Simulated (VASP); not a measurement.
# ReS2 in VASP: further runs

Aim: see how the results for ReS2 move with the level of theory and the settings. Levels: LDA, PBE. Tasks: relaxation of cell and atoms.

All numbers are computed with VASP 6.6.1; they aren't measurements. Logs are shortened: lines on timing, memory, paths and dates and some standing lists are left out, and cuts for length are marked.

## (1) The slab as given

The cell holds a slab with vacuum, 12 atoms: a = 6.400 Å, b = 6.503 Å, c = 21.474 Å, α = 90.00°, β = 90.00°, γ = 61.10°.

## (2) Relaxation of cell and atoms, LDA

The input, INCAR:

```
SYSTEM = ReS2
PREC = Accurate
ENCUT = 600
EDIFF = 1E-6
ISMEAR = 0
SIGMA = 0.03
LREAL = .FALSE.
LASPH = .TRUE.
NELM = 80
ALGO = Normal
ISIF = 3
LWAVE = .FALSE.
LCHARG = .FALSE.
IBRION = 2
NSW = 90
EDIFFG = -0.01
LATTICE_CONSTRAINTS = .TRUE. .TRUE. .FALSE.
KPAR = 4
```

The input, KPOINTS:

```
Automatic mesh
0
G
  6 6 1
  0 0 0
```

The input, POSCAR:

```
ReS2
1.0
    6.3995039800      0.0000000000      0.0000000000
    3.1426413600      5.6935693700      0.0000000000
    0.0000000000      0.0000000000     21.4741522500
S Re
8 4
Direct
    0.8068649600      0.8678834900      0.4191085100
    0.2711254500      0.9110968300      0.4274718500
    0.3062616300      0.3745038900      0.4371447200
    0.7706318500      0.4030570900      0.4448526700
    0.1366159100      0.2117576500      0.5551743200
    0.6010105800      0.2402682800      0.5628690800
    0.6360763000      0.7036807000      0.5725213600
    0.1003441200      0.7468999100      0.5808914900
    0.5152461600      0.9953967800      0.4977906200
    0.9421151800      0.0206420700      0.4994366600
    0.9651201500      0.5941932800      0.5005971100
    0.3919834600      0.6194397900      0.5022408900
```

Potentials or basis: VASP PAW LDA potentials, release 64 (S, Re).

Command:

```console
cat potpaw_LDA.64/S/POTCAR potpaw_LDA.64/Re/POTCAR > POTCAR
mpirun -np 4 vasp_std > vasp.out
```

OUTCAR:

```text
SYSTEM = ReS2
   PREC = Accurate
   ENCUT = 600
   EDIFF = 1E-6
   ISMEAR = 0
   LREAL = .FALSE.
   LASPH = .TRUE.
   NELM = 80
   ISIF = 3
   IBRION = 2
   NSW = 90
   EDIFFG = -0.01

 ion  position               nearest neighbor table
   1  0.807  0.868  0.419-  11 2.35   9 2.35  10 2.35
   2  0.271  0.911  0.427-  12 2.31   9 2.42  10 2.42
   3  0.306  0.375  0.437-  12 2.37  11 2.38   9 2.53
   4  0.771  0.403  0.445-  11 2.45  12 2.46  10 2.47
   5  0.137  0.212  0.555-  10 2.45   9 2.46  11 2.48
   6  0.601  0.240  0.563-   9 2.37  10 2.38  12 2.53
   7  0.636  0.704  0.573-   9 2.31  12 2.42  11 2.42
   8  0.100  0.747  0.581-  10 2.35  12 2.35  11 2.35
   9  0.515  0.995  0.498-   7 2.31   1 2.35   6 2.37   2 2.42   5 2.46   3 2.53  11 2.80  10 2.81
                            12 2.91
  10  0.942  0.021  0.499-   8 2.35   1 2.35   6 2.38   2 2.42   5 2.45   4 2.47  11 2.71  12 2.80
                             9 2.81
  11  0.965  0.594  0.501-   1 2.35   8 2.35   3 2.38   7 2.42   4 2.45   5 2.48  10 2.71   9 2.80
                            12 2.81
  12  0.392  0.619  0.502-   2 2.31   8 2.35   3 2.37   7 2.42   4 2.46   6 2.53  10 2.80  11 2.81
                             9 2.91

  LATTYP: Found a simple monoclinic cell.
 ALAT       =     6.3995039800
 B/A-ratio  =     3.3555963583
 C/A-ratio  =     1.0162195774
 COS(beta)  =    -0.4832378586

  Lattice vectors:

 A1 = (   6.3995039800,   0.0000000000,   0.0000000000)
 A2 = (   0.0000000000,   0.0000000000,  21.4741522500)
 A3 = (  -3.1426413600,  -5.6935693700,   0.0000000000)

Analysis of symmetry for initial positions (statically):
=====================================================================
 Subroutine PRICEL returns:
 Original cell was already a primitive cell.

 Routine SETGRP: Setting up the symmetry group for a
 simple monoclinic supercell.

 Subroutine GETGRP returns: Found  1 space group operations
 (whereof  1 operations were pure point group operations)
 out of a pool of  4 trial point group operations.

The static configuration has the point symmetry C_1 .

Analysis of symmetry for dynamics (positions and initial velocities):
=====================================================================
 Subroutine PRICEL returns:
 Original cell was already a primitive cell.

 Routine SETGRP: Setting up the symmetry group for a
 simple monoclinic supercell.

 Subroutine GETGRP returns: Found  1 space group operations
 (whereof  1 operations were pure point group operations)
 out of a pool of  4 trial point group operations.

The dynamic configuration has the point symmetry C_1 .

 Subroutine INISYM returns: Found  1 space group operations
 (whereof  1 operations are pure point group operations),
 and found     1 'primitive' translations

----------------------------------------------------------------------------------------

                                     Primitive cell

  volume of cell :     782.4326

  direct lattice vectors                    reciprocal lattice vectors
     6.399503980  0.000000000  0.000000000     0.156262111 -0.086250951  0.000000000
     3.142641360  5.693569370  0.000000000     0.000000000  0.175636746  0.000000000
     0.000000000  0.000000000 21.474152250     0.000000000  0.000000000  0.046567612

  length of vectors
     6.399503980  6.503301230 21.474152250     0.178485500  0.175636746  0.046567612

  position of ions in fractional coordinates (direct lattice)
     0.806864960  0.867883490  0.419108510
     0.271125450  0.911096830  0.427471850
     0.306261630  0.374503890  0.437144720
     0.770631850  0.403057090  0.444852670
     0.136615910  0.211757650  0.555174320
     0.601010580  0.240268280  0.562869080
     0.636076300  0.703680700  0.572521360
     0.100344120  0.746899910  0.580891490
     0.515246160  0.995396780  0.497790620
     0.942115180  0.020642070  0.499436660
     0.965120150  0.594193280  0.500597110
     0.391983460  0.619439790  0.502240890

  ion indices of the primitive-cell ions
   primitive index   ion index
                 1           1
                 2           2
                 3           3
                 4           4
                 5           5
                 6           6
                 7           7
                 8           8
                 9           9
                10          10
                11          11
                12          12

----------------------------------------------------------------------------------------

 KPOINTS: Automatic mesh

Automatic generation of k-mesh.
 Grid dimensions read from file:
 generate k-points for:    6    6    1

 Generating k-lattice:

  Cartesian coordinates                     Fractional coordinates (reciprocal lattice)
     0.026043685 -0.014375158  0.000000000     0.166666667  0.000000000  0.000000000
     0.000000000  0.029272791  0.000000000     0.000000000  0.166666667  0.000000000
     0.000000000  0.000000000  0.046567612     0.000000000  0.000000000  1.000000000

  Length of vectors
     0.029747583  0.029272791  0.046567612

  Shift w.r.t. Gamma in fractional coordinates (k-lattice)
     0.000000000  0.000000000  0.000000000

 Subroutine IBZKPT returns following result:
 ===========================================

 Found     20 irreducible k-points:

 Following reciprocal coordinates:
            Coordinates               Weight
  0.000000  0.000000  0.000000      1.000000
  0.166667  0.000000  0.000000      2.000000
  0.333333 -0.000000  0.000000      2.000000
  0.500000 -0.000000  0.000000      1.000000
  0.000000  0.166667  0.000000      2.000000
  0.166667  0.166667  0.000000      2.000000
[... 12 lines left out ...]
  0.333333  0.500000  0.000000      2.000000
  0.500000  0.500000  0.000000      1.000000
   k-points           NKPTS =     20   k-points in BZ     NKDIM =     20   number of bands    NBANDS=     45
   number of dos      NEDOS =    301   number of ions     NIONS =     12
   total plane-waves  NPLWV = 524880
   dimension x,y,z NGX =    54 NGY =   54 NGZ =  180
   dimension x,y,z NGXF=   108 NGYF=  108 NGZF=  360
   ions per type =               8   4
   NGX,Y,Z   is equivalent  to a cutoff of  14.03, 13.80, 13.94 a.u.
   NGXF,Y,Z  is equivalent  to a cutoff of  28.06, 27.61, 27.87 a.u.
 SYSTEM =  ReS2
   PREC   = accura    normal or accurate (medium, high low for compatibility)
   ISTART =      0    job   : 0-new  1-cont  2-samecut
   ICHARG =      2    charge: 1-file 2-atom 10-const
   ISPIN  =      1    spin polarized calculation?
   LNONCOLLINEAR =      F non collinear calculations
   LSORBIT =      F    spin-orbit coupling
   LASPH  =      T    aspherical Exc in radial PAW
   ENCUT  =  600.0 eV  44.10 Ry    6.64 a.u.  12.78 12.99 42.89*2*pi/ulx,y,z
   NELM   =     80;   NELMIN=  2; NELMDL= -5     # of ELM steps
   EDIFF  = 0.1E-05   stopping-criterion for ELM
   LREAL  =      F    real-space projection
   EDIFFG = -.1E-01   stopping-criterion for IOM
   NSW    =     90    number of steps for IOM
   IBRION =      2    ionic relax: 0-MD 1-quasi-New 2-CG
   NFREE  =      1    steps in history (QN), initial steepest desc. (CG)
   ISIF   =      3    stress and relaxation
   ISYM   =      2    0-nonsym 1-usesym 2-fastsym
   POTIM  = 0.5000    time-step for ionic-motion
   TEBEG  =    0.0;   TEEND  =   0.0 temperature during run
   PSTRESS=    0.0 pullay stress
   NELECT =      76.0000    total number of electrons
   NUPDOWN=      -1.0000    fix difference up-down
   EMIN   =  10.00;   EMAX   =-10.00  energy-range for DOS
   EFERMI =   0.00;   METHOD = LEGACY
   ISMEAR =     0;   SIGMA  =   0.03  broadening in eV -4-tet -1-fermi 0-gaus
   EFERMI_NEDOS =   21; number of points for ismear=-14 and -15
   IALGO  =     38    algorithm
   IMIX   =      4    mixing-type and parameters
     AMIX     =   0.40;   BMIX     =  1.00
     AMIX_MAG =   1.60;   BMIX_MAG =  1.00
  volume/ion in A,a.u.               =      65.20       440.01
  Fermi-wavevector in a.u.,A,eV,Ry     =   0.752541  1.422097  7.705231  0.566319
  Thomas-Fermi vector in A             =   1.849776
   LORBIT       =      0    0 simple, 1 ext, 2 COOP (PROOUT), +10 PAW based schemes
   GGA     = CA    functional components
   LHFCALC =     F    Hartree Fock is set to
   AEXX    =    0.0000 exact exchange contribution
   IVDW    =     0    specifies the selected vdW correction
   LEPSILON=     F    determine dielectric tensor
   LRPA    =     F    only Hartree local field effects (RPA)
 conjugate gradient relaxation of ions
 non-spin polarized calculation
 Gauss-broadening in eV      SIGMA  =   0.03
  energy-cutoff  :      600.00
  volume of cell :      782.43
 maximum number of plane-waves:     26159
 NGX is ok and might be reduce to    54
   NGX = 25   NGY = 25   NGZ = 85

--------------------------------------- Ionic step        1  -------------------------------------------

 number of electron      75.9999998 magnetization

 Free energy of the ion-electron system (eV)
  ---------------------------------------------------
  ext. energy  EPLUGINS =         0.00000000
  ---------------------------------------------------
  free energy    TOTEN  =       -99.72296929 eV

  energy without entropy =      -99.72296929  energy(sigma->0) =      -99.72296929

------------------------ aborting loop because EDIFF is reached ----------------------------------------

  FORCE on cell =-STRESS in cart. coord.  units (eV):
  Direction    XX          YY          ZZ          XY          YZ          ZX
  --------------------------------------------------------------------------------------
  -------------------------------------------------------------------------------------
  Total       -8.5100091     -7.9090810     -4.4128156     -0.1526016      0.1791071     -0.0830048
  in kB      -17.4258370    -16.1953243     -9.0360663     -0.3124804      0.3667552     -0.1699678
  external PRESSURE =     -14.2190759 kB  Pullay stress =       0.0000000 kB
[... 119 lines left out ...]
  FREE ENERGIE OF THE ION-ELECTRON SYSTEM (eV)
  ---------------------------------------------------
  free  energy   TOTEN  =       -99.8420325210 eV

  energy  without entropy=      -99.8420325210  energy(sigma->0) =      -99.84203252

[... ionic steps 4 to 15 ...]

--------------------------------------- Ionic step       16  -------------------------------------------

 number of electron      76.0000000 magnetization

------------------------ aborting loop because EDIFF is reached ----------------------------------------
[... 87 lines left out ...]
--------------------------------------- Ionic step       18  -------------------------------------------

 number of electron      76.0000000 magnetization

 Free energy of the ion-electron system (eV)
  ---------------------------------------------------
  ext. energy  EPLUGINS =         0.00000000
  ---------------------------------------------------
  free energy    TOTEN  =       -99.85436655 eV

  energy without entropy =      -99.85436655  energy(sigma->0) =      -99.85436655

 E-fermi :  -2.6500     XC(G=0):  -3.5564

 val. band max:       -2.7822483976   @ k =   0.1667   0.0000   0.0000
 cond. band min:      -1.2985930331   @ k =   0.0000   0.0000   0.0000
 fundamental gap:      1.4836553645
 Fermi energy:        -2.6500379995

 k-point     1 :       0.0000    0.0000    0.0000
  band No.  band energies     occupation
      1     -17.6667      2.00000
      2     -16.1738      2.00000
      3     -15.7762      2.00000
      4     -15.6881      2.00000
      5     -15.2865      2.00000
      6     -15.1325      2.00000
[... 988 lines left out ...]
  FREE ENERGIE OF THE ION-ELECTRON SYSTEM (eV)
  ---------------------------------------------------
  free  energy   TOTEN  =       -99.8543665504 eV

  energy  without entropy=      -99.8543665504  energy(sigma->0) =      -99.85436655

 reached required accuracy - stopping structural energy minimisation
```

Wall time 55 min (4 MPI ranks of Intel Xeon 6975P-C (Granite Rapids), shared host); peak memory 1.3 GiB.

Results:

```yaml
Free_energy: -99.8544 eV
Relaxed_volume: 63.33 Å³/atom
Relaxed_cell: a = 6.302 Å, b = 6.405 Å, c = 21.474 Å, α = 90.00°, β = 90.00°, γ = 61.25°
Space_group_after_relaxing_to_0.05_Å: P-1 (No. 2)
Energy_gained_by_relaxing: 10.9 meV/atom
Ionic_steps: 18
Largest_force_after_relaxing: 0.006 eV/Å
Band_gap_on_the_k_mesh: 1.48 eV, indirect (least direct gap 1.51 eV)
```

Forces in eV/Å, atoms in the order of the input:
```
S   -0.001  0.000  0.003
S    0.001 -0.001 -0.003
S    0.000  0.000 -0.003
S   -0.001  0.003  0.000
S    0.001 -0.003  0.000
S    0.000  0.000  0.003
S   -0.001  0.001  0.003
S    0.001  0.000 -0.003
Re  -0.001 -0.001 -0.002
Re   0.001 -0.006 -0.002
Re  -0.001  0.006  0.002
Re   0.001  0.001  0.002
```

Step by step:
| step | energy change (eV) | largest force (eV/Å) | pressure (GPa) | volume (Å³) |
| --- | --- | --- | --- | --- |
| 1 | 0.0000 | 0.4215 | -1.42 | 782.43 |
| 2 | 0.2068 | 1.1619 | 2.88 | 731.64 |
| 3 | -0.1191 | 0.2253 | 0.04 | 762.79 |
| 4 | -0.1191 | 0.2290 | 0.07 | 762.40 |
| 5 | -0.1271 | 0.2230 | 0.03 | 760.22 |
| 6 | -0.1273 | 0.1632 | 0.03 | 760.51 |
| 7 | -0.1304 | 0.0650 | -0.02 | 759.90 |
| 8 | -0.1304 | 0.0614 | -0.02 | 759.93 |
| 9 | -0.1310 | 0.0358 | 0.00 | 759.52 |
| 10 | -0.1310 | 0.0421 | 0.00 | 759.49 |
| 11 | -0.1312 | 0.0246 | -0.01 | 759.81 |
| 12 | -0.1313 | 0.0232 | -0.02 | 759.94 |
| 13 | -0.1314 | 0.0144 | 0.00 | 759.90 |
| 14 | -0.1314 | 0.0134 | 0.00 | 759.90 |
| 15 | -0.1314 | 0.0138 | 0.00 | 759.98 |
| 16 | -0.1314 | 0.0175 | -0.01 | 759.98 |
| 17 | -0.1314 | 0.0147 | -0.01 | 759.98 |
| 18 | -0.1314 | 0.0060 | 0.00 | 759.94 |

Final structure:
```cif
data_structure
_symmetry_space_group_name_H-M 'P 1'
_symmetry_Int_Tables_number 1
_cell_length_a 6.3023
_cell_length_b 6.4049
_cell_length_c 21.4742
_cell_angle_alpha 90.000
_cell_angle_beta 90.000
_cell_angle_gamma 61.248
_cell_volume 759.94
loop_
_atom_site_label
_atom_site_type_symbol
_atom_site_fract_x
_atom_site_fract_y
_atom_site_fract_z
_atom_site_occupancy
S1 S 0.80916 0.86533 0.41897 1
S2 S 0.26930 0.91267 0.42728 1
S3 S 0.30891 0.37144 0.43756 1
S4 S 0.76971 0.40334 0.44532 1
S5 S 0.13753 0.21147 0.55469 1
S6 S 0.59833 0.24336 0.56245 1
S7 S 0.63793 0.70213 0.57273 1
S8 S 0.09807 0.74947 0.58104 1
Re1 Re 0.51504 0.99460 0.49741 1
Re2 Re 0.94157 0.02191 0.49934 1
Re3 Re 0.96566 0.59289 0.50068 1
Re4 Re 0.39219 0.62020 0.50260 1
```

Caveat: spin-orbit coupling is left out, which moves the levels of the heavy elements; without dispersion, layers of such crystals drift apart on relaxing, which shifts levels and gaps; volumes and pressures include the vacuum.

(Part 1 of 3 ends here.)
